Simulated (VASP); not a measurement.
# AlAg (P-6m2) in VASP: notebook

AlAg is run at these levels: PBEsol; tasks: single point, relaxation of volume and atoms at fixed shape.

All numbers are computed with VASP 6.6.1; they aren't measurements. Logs are shortened: lines on timing, memory, paths and dates and some standing lists are left out, and cuts for length are marked.

### Step 1. The cell of the first run

It takes space group P-6m2 (No. 187, hexagonal). The conventional cell has a = 2.913 Å, b = 2.913 Å, c = 4.407 Å, α = 90.00°, β = 90.00°, γ = 120.00°. Within 3.7 Å of Al (site symmetry -6m2) lie 6 Ag at 2.77 Å and 6 Al at 2.91 Å. Within 3.7 Å of Ag (site symmetry -6m2) lie 6 Al at 2.77 Å and 6 Ag at 2.91 Å.

### Step 2. Single point, PBEsol

INCAR reads:

```
ALGO = Normal ; EDIFF = 1E-6
ENCUT = 520 ; GGA = PS
ISIF = 2 ; ISMEAR = 1
LASPH = T ; LCHARG = F
LREAL = F ; LWAVE = F
NBANDS = 14 ; NELM = 100
PREC = Accurate ; SIGMA = 0.05
```

KPOINTS reads:

```
k-points
0
Gamma
  17 17 10
```

POSCAR reads:

```
AlAg
1.0
    2.9127864497     -0.0000002873      0.0000000000
   -1.4563929760      2.5225472049      0.0000000000
    0.0000000000      0.0000000000      4.4070268783
Al Ag
1 1
Direct
    0.0000000000      0.0000000000      0.5000000000
    0.6666666667      0.3333333333      0.0000000000
```

Potentials or basis: VASP PAW PBE potentials, release 64 (Al, Ag).

Launch:

```bash
$ cat potpaw_PBE.64/Al/POTCAR potpaw_PBE.64/Ag/POTCAR > POTCAR
$ mpirun -np 1 vasp_std > vasp.out
```

OUTCAR:

```text
EDIFF = 1E-6
   ENCUT = 520
   GGA = PS
   ISIF = 2
   ISMEAR = 1
   LASPH = T
   LREAL = F
   NELM = 100
   PREC = Accurate

 ion  position               nearest neighbor table
   1  0.000  0.000  0.500-   2 2.77   2 2.77   2 2.77   2 2.77   2 2.77   2 2.77
   2  0.667  0.333  0.000-   1 2.77   1 2.77   1 2.77   1 2.77   1 2.77   1 2.77

  LATTYP: Found a hexagonal cell.
 ALAT       =     2.9127864497
 C/A-ratio  =     1.5129934701

  Lattice vectors:

 A1 = (   2.9127864497,  -0.0000002873,   0.0000000000)
 A2 = (  -1.4563929760,   2.5225472049,   0.0000000000)
 A3 = (   0.0000000000,   0.0000000000,   4.4070268783)

Analysis of symmetry for initial positions (statically):
=====================================================================
 Subroutine PRICEL returns:
 Original cell was already a primitive cell.

 Routine SETGRP: Setting up the symmetry group for a
 hexagonal supercell.

 Subroutine GETGRP returns: Found 12 space group operations
 (whereof 12 operations were pure point group operations)
 out of a pool of 24 trial point group operations.

The static configuration has the point symmetry D_3h.

Analysis of symmetry for dynamics (positions and initial velocities):
=====================================================================
 Subroutine PRICEL returns:
 Original cell was already a primitive cell.

 Routine SETGRP: Setting up the symmetry group for a
 hexagonal supercell.

 Subroutine GETGRP returns: Found 12 space group operations
 (whereof 12 operations were pure point group operations)
 out of a pool of 24 trial point group operations.

The dynamic configuration has the point symmetry D_3h.

 Subroutine INISYM returns: Found 12 space group operations
 (whereof 12 operations are pure point group operations),
 and found     1 'primitive' translations

----------------------------------------------------------------------------------------

                                     Primitive cell

  volume of cell :      32.3813

  direct lattice vectors                    reciprocal lattice vectors
     2.912786450 -0.000000287  0.000000000     0.343313893  0.198212324  0.000000000
    -1.456392976  2.522547205  0.000000000     0.000000039  0.396424715  0.000000000
     0.000000000  0.000000000  4.407026878     0.000000000  0.000000000  0.226910347

  length of vectors
     2.912786450  2.912786450  4.407026878     0.396424715  0.396424715  0.226910347

  position of ions in fractional coordinates (direct lattice)
     0.000000000  0.000000000  0.500000000
     0.666666667  0.333333333  0.000000000

  ion indices of the primitive-cell ions
   primitive index   ion index
                 1           1
                 2           2

----------------------------------------------------------------------------------------

 KPOINTS: k-points

Automatic generation of k-mesh.
 Grid dimensions read from file:
 generate k-points for:   17   17   10

 Generating k-lattice:

  Cartesian coordinates                     Fractional coordinates (reciprocal lattice)
     0.020194935  0.011659548  0.000000000     0.058823529  0.000000000  0.000000000
     0.000000002  0.023319101  0.000000000     0.000000000  0.058823529  0.000000000
     0.000000000  0.000000000  0.022691035     0.000000000  0.000000000  0.100000000

  Length of vectors
     0.023319101  0.023319101  0.022691035

  Shift w.r.t. Gamma in fractional coordinates (k-lattice)
     0.000000000  0.000000000  0.000000000

 Subroutine IBZKPT returns following result:
 ===========================================

 Found    198 irreducible k-points:

 Following reciprocal coordinates:
            Coordinates               Weight
  0.000000  0.000000  0.000000      1.000000
  0.058824  0.000000  0.000000      6.000000
  0.117647  0.000000  0.000000      6.000000
  0.176471  0.000000  0.000000      6.000000
  0.235294  0.000000  0.000000      6.000000
  0.294118  0.000000  0.000000      6.000000
[... 16 lines left out ...]
  0.411765  0.117647  0.000000     12.000000
  0.176471  0.176471  0.000000      6.000000
 [... further k-points ...]
   k-points           NKPTS =    198   k-points in BZ     NKDIM =    198   number of bands    NBANDS=     14
   number of dos      NEDOS =    301   number of ions     NIONS =      2
   total plane-waves  NPLWV =  20736
   dimension x,y,z NGX =    24 NGY =   24 NGZ =   36
   dimension x,y,z NGXF=    48 NGYF=   48 NGZF=   72
   ions per type =               1   1
   NGX,Y,Z   is equivalent  to a cutoff of  13.70, 13.70, 13.58 a.u.
   NGXF,Y,Z  is equivalent  to a cutoff of  27.40, 27.40, 27.16 a.u.
 SYSTEM =  unknown system
   PREC   = accura    normal or accurate (medium, high low for compatibility)
   ISTART =      0    job   : 0-new  1-cont  2-samecut
   ICHARG =      2    charge: 1-file 2-atom 10-const
   ISPIN  =      1    spin polarized calculation?
   LNONCOLLINEAR =      F non collinear calculations
   LSORBIT =      F    spin-orbit coupling
   LASPH  =      T    aspherical Exc in radial PAW
   ENCUT  =  520.0 eV  38.22 Ry    6.18 a.u.   5.42  5.42  8.19*2*pi/ulx,y,z
   NELM   =    100;   NELMIN=  2; NELMDL= -5     # of ELM steps
   EDIFF  = 0.1E-05   stopping-criterion for ELM
   LREAL  =      F    real-space projection
   EDIFFG = 0.1E-04   stopping-criterion for IOM
   NSW    =      0    number of steps for IOM
   IBRION =     -1    ionic relax: 0-MD 1-quasi-New 2-CG
   NFREE  =      0    steps in history (QN), initial steepest desc. (CG)
   ISIF   =      2    stress and relaxation
   ISYM   =      2    0-nonsym 1-usesym 2-fastsym
   POTIM  = 0.5000    time-step for ionic-motion
   TEBEG  =    0.0;   TEEND  =   0.0 temperature during run
   PSTRESS=    0.0 pullay stress
   NELECT =      14.0000    total number of electrons
   NUPDOWN=      -1.0000    fix difference up-down
   EMIN   =  10.00;   EMAX   =-10.00  energy-range for DOS
   EFERMI =   0.00;   METHOD = LEGACY
   ISMEAR =     1;   SIGMA  =   0.05  broadening in eV -4-tet -1-fermi 0-gaus
   EFERMI_NEDOS =   21; number of points for ismear=-14 and -15
   IALGO  =     38    algorithm
   IMIX   =      4    mixing-type and parameters
     AMIX     =   0.40;   BMIX     =  1.00
     AMIX_MAG =   1.60;   BMIX_MAG =  1.00
  volume/ion in A,a.u.               =      16.19       109.26
  Fermi-wavevector in a.u.,A,eV,Ry     =   1.237902  2.339296 20.849590  1.532402
  Thomas-Fermi vector in A             =   2.372450
   LORBIT       =      0    0 simple, 1 ext, 2 COOP (PROOUT), +10 PAW based schemes
   GGA     = PS    functional components
   LHFCALC =     F    Hartree Fock is set to
   AEXX    =    0.0000 exact exchange contribution
   IVDW    =     0    specifies the selected vdW correction
   LEPSILON=     F    determine dielectric tensor
   LRPA    =     F    only Hartree local field effects (RPA)
 non-spin polarized calculation
 Methfessel and Paxton  Order N= 1 SIGMA  =   0.05
  energy-cutoff  :      520.00
  volume of cell :       32.38
 maximum number of plane-waves:       905
 NGX is ok and might be reduce to    24
   NGX = 11   NGY = 11   NGZ = 17

 number of electron      14.0000005 magnetization

 Free energy of the ion-electron system (eV)
  ---------------------------------------------------
  ext. energy  EPLUGINS =         0.00000000
  ---------------------------------------------------
  free energy    TOTEN  =        -7.55270623 eV

  energy without entropy =       -7.55256092  energy(sigma->0) =       -7.55265779

 E-fermi :   9.1800     XC(G=0): -11.5349

 val. band max:        9.1759758072   @ k =   0.4118   0.1176   0.4000
 cond. band min:       9.1854555795   @ k =   0.3529   0.1765   0.5000
 fundamental gap:      0.0094797723
 Fermi energy:         9.1799573745

 k-point     1 :       0.0000    0.0000    0.0000
  band No.  band energies     occupation
      1      -1.4102      2.00000
      2       2.1167      2.00000
      3       3.4264      2.00000
      4       3.4264      2.00000
      5       4.2294      2.00000
      6       4.2294      2.00000
      7       6.2812      2.00000
      8       9.3747     -0.00000
      9      20.1490      0.00000
     10      20.1490      0.00000
     11      21.1027      0.00000
     12      21.1027      0.00000
     13      21.7899      0.00000
     14      24.9802      0.00000

 k-point     2 :       0.0588    0.0000    0.0000
  band No.  band energies     occupation
      1      -1.3277      2.00000
      2       2.1702      2.00000
      3       3.3957      2.00000
      4       3.4740      2.00000
      5       4.0870      2.00000
      6       4.2180      2.00000
      7       6.4907      2.00000
      8       9.4168     -0.00000
      9      18.8538      0.00000
     10      19.4010      0.00000
     11      20.8259      0.00000
     12      21.9750      0.00000
     13      22.7492      0.00000
     14      24.7819      0.00000

 k-point     3 :       0.1176    0.0000    0.0000
  band No.  band energies     occupation
      1      -1.0826      2.00000
      2       2.3167      2.00000
      3       3.3192      2.00000
      4       3.6126      2.00000
      5       3.7724      2.00000
      6       4.1855      2.00000
      7       7.0067      2.00000
      8       9.5459     -0.00000
      9      16.9008      0.00000
     10      18.4354      0.00000
     11      20.2794      0.00000
     12      23.2687      0.00000
     13      23.3117      0.00000
     14      23.8102      0.00000

 k-point     4 :       0.1765    0.0000    0.0000
  band No.  band energies     occupation
      1      -0.6834      2.00000
      2       2.4971      2.00000
      3       3.2601      2.00000
      4       3.4239      2.00000
      5       3.8301      2.00000
      6       4.1365      2.00000
      7       7.6900      2.00000
      8       9.7702     -0.00000
      9      14.9391      0.00000
     10      17.5628      0.00000
     11      19.6900      0.00000
     12      21.6613      0.00000
     13      24.2576      0.00000
     14      24.7975      0.00000

 k-point     5 :       0.2353    0.0000    0.0000
  band No.  band energies     occupation
      1      -0.1468      2.00000
      2       2.5724      2.00000
      3       3.1029      2.00000
      4       3.3585      2.00000
      5       4.0782      2.00000
      6       4.1052      2.00000
      7       8.4768      2.00000
      8      10.0959     -0.00000
      9      13.0783      0.00000
     10      16.8048      0.00000
     11      19.1386      0.00000
[... 276 lines left out ...]
 k-point    22 :       0.3529    0.1176    0.0000
  band No.  band energies     occupation
      1       1.9231      2.00000
      2       2.5491      2.00000
      3       2.5874      2.00000
      4       3.7650      2.00000
      5       3.9532      2.00000
      6       5.3371      2.00000
      7       8.4035      2.00000
      8      11.4710      0.00000
      9      12.2029      0.00000
     10      13.3142      0.00000
     11      16.1039      0.00000
     12      17.5571      0.00000
     13      20.9597      0.00000
     14      20.9859      0.00000

 k-point    23 :       0.4118    0.1176    0.0000
  band No.  band energies     occupation
      1       2.1014      2.00000
      2       2.4936      2.00000
      3       2.7704      2.00000
      4       3.7317      2.00000
      5       4.1595      2.00000
      6       5.6397      2.00000
      7       7.4565      2.00000
      8      12.1945      0.00000
      9      12.4650      0.00000
     10      13.6886      0.00000
     11      15.2273      0.00000
     12      16.3413      0.00000
     13      20.7816      0.00000
     14      20.8133      0.00000

 k-point    24 :       0.1765    0.1765    0.0000
  band No.  band energies     occupation
      1       0.6553      2.00000
      2       2.8675      2.00000
      3       2.8759      2.00000
      4       3.0799      2.00000
      5       3.8806      2.00000
      6       4.6932      2.00000
      7       9.5781     -0.00000
      8      10.6669      0.00000
      9      12.3111      0.00000
     10      12.9959      0.00000
     11      19.0518      0.00000
     12      21.3250      0.00000
     13      22.0494      0.00000
     14      22.3172      0.00000

 [... further k-points ...]
[... 5 lines left out ...]
  --------------------------------------------------------------------------------------
  -------------------------------------------------------------------------------------
  Total        0.0942120      0.0942120     -0.2243314      0.0000000      0.0000000      0.0000000
  in kB        4.6614750      4.6614750    -11.0995927      0.0000000      0.0000000      0.0000000
  external PRESSURE =      -0.5922143 kB  Pullay stress =       0.0000000 kB

 VOLUME and BASIS-vectors are now :
 -----------------------------------------------------------------------------
  energy-cutoff  :      520.00
  volume of cell :       32.38
      direct lattice vectors                 reciprocal lattice vectors
     2.912786450 -0.000000287  0.000000000     0.343313893  0.198212324  0.000000000
    -1.456392976  2.522547205  0.000000000     0.000000039  0.396424715  0.000000000
     0.000000000  0.000000000  4.407026878     0.000000000  0.000000000  0.226910347

 POSITION                                       TOTAL-FORCE (eV/Angst)
 -----------------------------------------------------------------------------------
      0.00000      0.00000      2.20351         0.000000     -0.000000      0.000000
      1.45639      0.84085      0.00000        -0.000000      0.000000      0.000000
 -----------------------------------------------------------------------------------
    total drift:                               -0.000000      0.000000      0.000000

  FREE ENERGIE OF THE ION-ELECTRON SYSTEM (eV)
  ---------------------------------------------------
  free  energy   TOTEN  =        -7.5527062301 eV

  energy  without entropy=       -7.5525609195  energy(sigma->0) =       -7.55265779
```

Wall time 63 s (1 thread of AMD EPYC 7R43 (Zen 3), shared host); peak memory 0.19 GiB.

What came out:

```
Free energy            : -7.5527 eV
Pressure               : -0.1 GPa
Band gap on the k mesh : zero (band 7 reaches 10.45 eV, above the bottom of band 8 at 8.40 eV)
```

Caveat: the PAW data sets were made with another functional, which shifts forces and pressure a little.

### Step 3. Relaxation of volume and atoms at fixed shape, PBEsol

This run uses another cell than the first one, of 16.42 Å³/atom, 1.014 times its volume.

INCAR reads:

```
ALGO = Normal
EDIFF = 1E-6
EDIFFG = -0.03
ENCUT = 600
GGA = PS
IBRION = 2
ISIF = 8
ISMEAR = 1
LASPH = T
LCHARG = F
LREAL = F
LWAVE = F
NELM = 80
NSW = 80
PREC = Accurate
SIGMA = 0.05
```

KPOINTS is that of step 2.

POSCAR reads:

```
AlAg
1.0
    2.9263870000      0.0000000000      0.0000000000
   -1.4631930000      2.5343250000      0.0000000000
    0.0000000000      0.0000000000      4.4276040000
Al Ag
1 1
Direct
    0.0000000000      0.0000000000      0.5000000000
    0.6666666667      0.3333333333      0.0000000000
```

Potentials or basis: VASP PAW PBE potentials, release 64 (Al, Ag).

Launch:

```bash
$ cat potpaw_PBE.64/Al/POTCAR potpaw_PBE.64/Ag/POTCAR > POTCAR
$ mpirun -np 1 vasp_std > vasp.out
```

It took 4.7 min on 1 thread of AMD EPYC 7R13, shared host; peak memory 0.21 GiB.

Results (log left out):

| Quantity | Value |
| --- | --- |
| Free energy | -7.5530 eV |
| Relaxed volume | 16.17 Å³/atom |
| Relaxed cell | a = 2.912 Å, b = 2.912 Å, c = 4.405 Å, α = 90.00°, β = 90.00°, γ = 120.00° |
| Space group after relaxing (to 0.05 Å) | P-6m2 (No. 187) |
| Energy gained by relaxing | 1.2 meV/atom |
| Ionic steps | 3 |
| Pressure after relaxing | 0.0 GPa |
| Band gap on the k mesh | zero (band 7 reaches 10.47 eV, above the bottom of band 8 at 8.42 eV) |

Stress tensor (GPa, compression positive):
```
 0.57  0.00  0.00
 0.00  0.57  0.00
 0.00  0.00 -1.06
```

The path:
| step | energy change (eV) | largest force (eV/Å) | pressure (GPa) | volume (Å³) |
| --- | --- | --- | --- | --- |
| 1 | 0.0000 | 0.0000 | -1.50 | 32.84 |
| 2 | -0.0018 | 0.0000 | 0.82 | 32.11 |
| 3 | -0.0024 | 0.0000 | 0.03 | 32.35 |

Final structure:
```
Al Ag
1.0
     2.91170    0.00000    0.00000
    -1.45585    2.52161    0.00000
     0.00000    0.00000    4.40539
Al Ag
1 1
Direct
  0.00000 0.00000 0.50000
  0.66667 0.33333 0.00000
```

Levels at points of the mesh, in eV from the Fermi level:
```tsv
k point	band 5	band 6	band 7	band 8	band 9	band 10
(0.00, 0.00, 0.00)	-4.95	-4.95	-2.90	0.20	10.97	10.97
(0.00, 0.00, 0.50)	-5.75	-4.99	-4.99	6.54	9.59	11.46
```

Caveat: the PAW data sets were made with another functional, which shifts forces and pressure a little.
